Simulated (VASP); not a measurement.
From VASP inputs to the unnamed code: BaAlSiH (strained database structure)

INCAR

```
GGA = PE
NELM = 120
LASPH = .TRUE.
LELF = .TRUE.
LWAVE = .FALSE.
LREAL = .FALSE.
EDIFF = 1E-7
NSW = 0
NBANDS = 17
ISMEAR = -1
ISIF = 2
SIGMA = 0.02
LCHARG = .TRUE.
ENCUT = 520
PREC = Accurate
IBRION = -1
```

KPOINTS

```
KPOINTS created by Atomic Simulation Environment
0
Gamma
12 12 6
0 0 0
```

KPOINTS_OPT

```
special points
9
Reciprocal
0.0000000000 0.0000000000 0.0000000000 1
0.5000000000 0.0000000000 0.0000000000 1
0.3333333333 0.3333333333 0.0000000000 1
0.0000000000 0.0000000000 0.5000000000 1
0.5000000000 0.0000000000 0.5000000000 1
0.3333333333 0.3333333333 0.5000000000 1
0.0000000000 0.4166666667 0.1666666667 1
-0.0442710000 0.0234380000 -0.5000000000 1
0.0000000000 -0.4635420000 -0.1302080000 1
```

POSCAR

```
Ba Al Si H
 1.0000000000000000
     4.4079026757198605    0.0000000000288676    0.0000000000000000
    -2.2039513378849303    3.8173556945683660    0.0000000000000000
     0.0000000000000000    0.0000000000000000    5.3614972580000000
 Ba  Al  Si  H
   1   1   1   1
Cartesian
 -0.0000000000000001 -0.0000000000000001 -0.0008725225781619
  2.2039513378515969  1.2724518982087003  2.4755003754917464
 -0.0000000000166671  2.5449037963885335  2.9110949207289041
  2.2039513378515969  1.2724518982087003  0.7419378040229681
```

VASP ran with the recommended PBE PAW datasets (18 valence electrons in the cell).

Problem. Translate these files to an unnamed-code input.

Solution. 

```yaml
crystal:
  lattice:
    - [4.4079026757, 0.0, 0.0]
    - [-2.2039513379, 3.8173556946, 0.0]
    - [0.0, 0.0, 5.361497258]
  atoms:
    - { symbol: Ba, position: [0.0, 0.0, -0.0001627386] }
    - { symbol: Al, position: [0.6666666667, 0.3333333333, 0.461718109] }
    - { symbol: Si, position: [0.3333333333, 0.6666666667, 0.5429630532] }
    - { symbol: H, position: [0.6666666667, 0.3333333333, 0.1383825764] }
kpoints:
  mp_grid: { grid: [12, 12, 6] }
  band_path:
    path:
      - [0.0, 0.0, 0.0]
      - [0.5, 0.0, 0.0]
      - [0.3333333333, 0.3333333333, 0.0]
      - [0.0, 0.0, 0.5]
      - [0.5, 0.0, 0.5]
      - [0.3333333333, 0.3333333333, 0.5]
      - [0.0, 0.4166666667, 0.1666666667]
      - [-0.044271, 0.023438, -0.5]
      - [0.0, -0.463542, -0.130208]
    npoints: 1
hamiltonian:
  xc: pbe
scf:
  occupations: { method: fermi_dirac, width: 0.02 }
  n_extra_bands: 5
output:
  forces: true
  stress: true
  eigenvalues: true
```

Other inputs would serve too.

|  | VASP | unnamed code |
| --- | --- | --- |
| gap between bands v and c | 0.69 eV | 0.72 eV |
| least direct gap | 1.12 eV | 1.11 eV |
| pressure | -2.4 GPa | -2.7 GPa |
| largest force | 0.10 eV/Å | 0.12 eV/Å |

Each program uses its own PAW datasets. VASP's cell holds 18 valence electrons and the unnamed code's 18. The unnamed code's stress includes a Pulay correction; VASP's doesn't.

Timing: the PBE single point behind this (4 atoms in its input) took 3 min on one MPI rank of Intel Xeon Platinum 8488C. Command: `mpirun -np 1 vasp_std`. The host was shared with other jobs, which can slow a run.
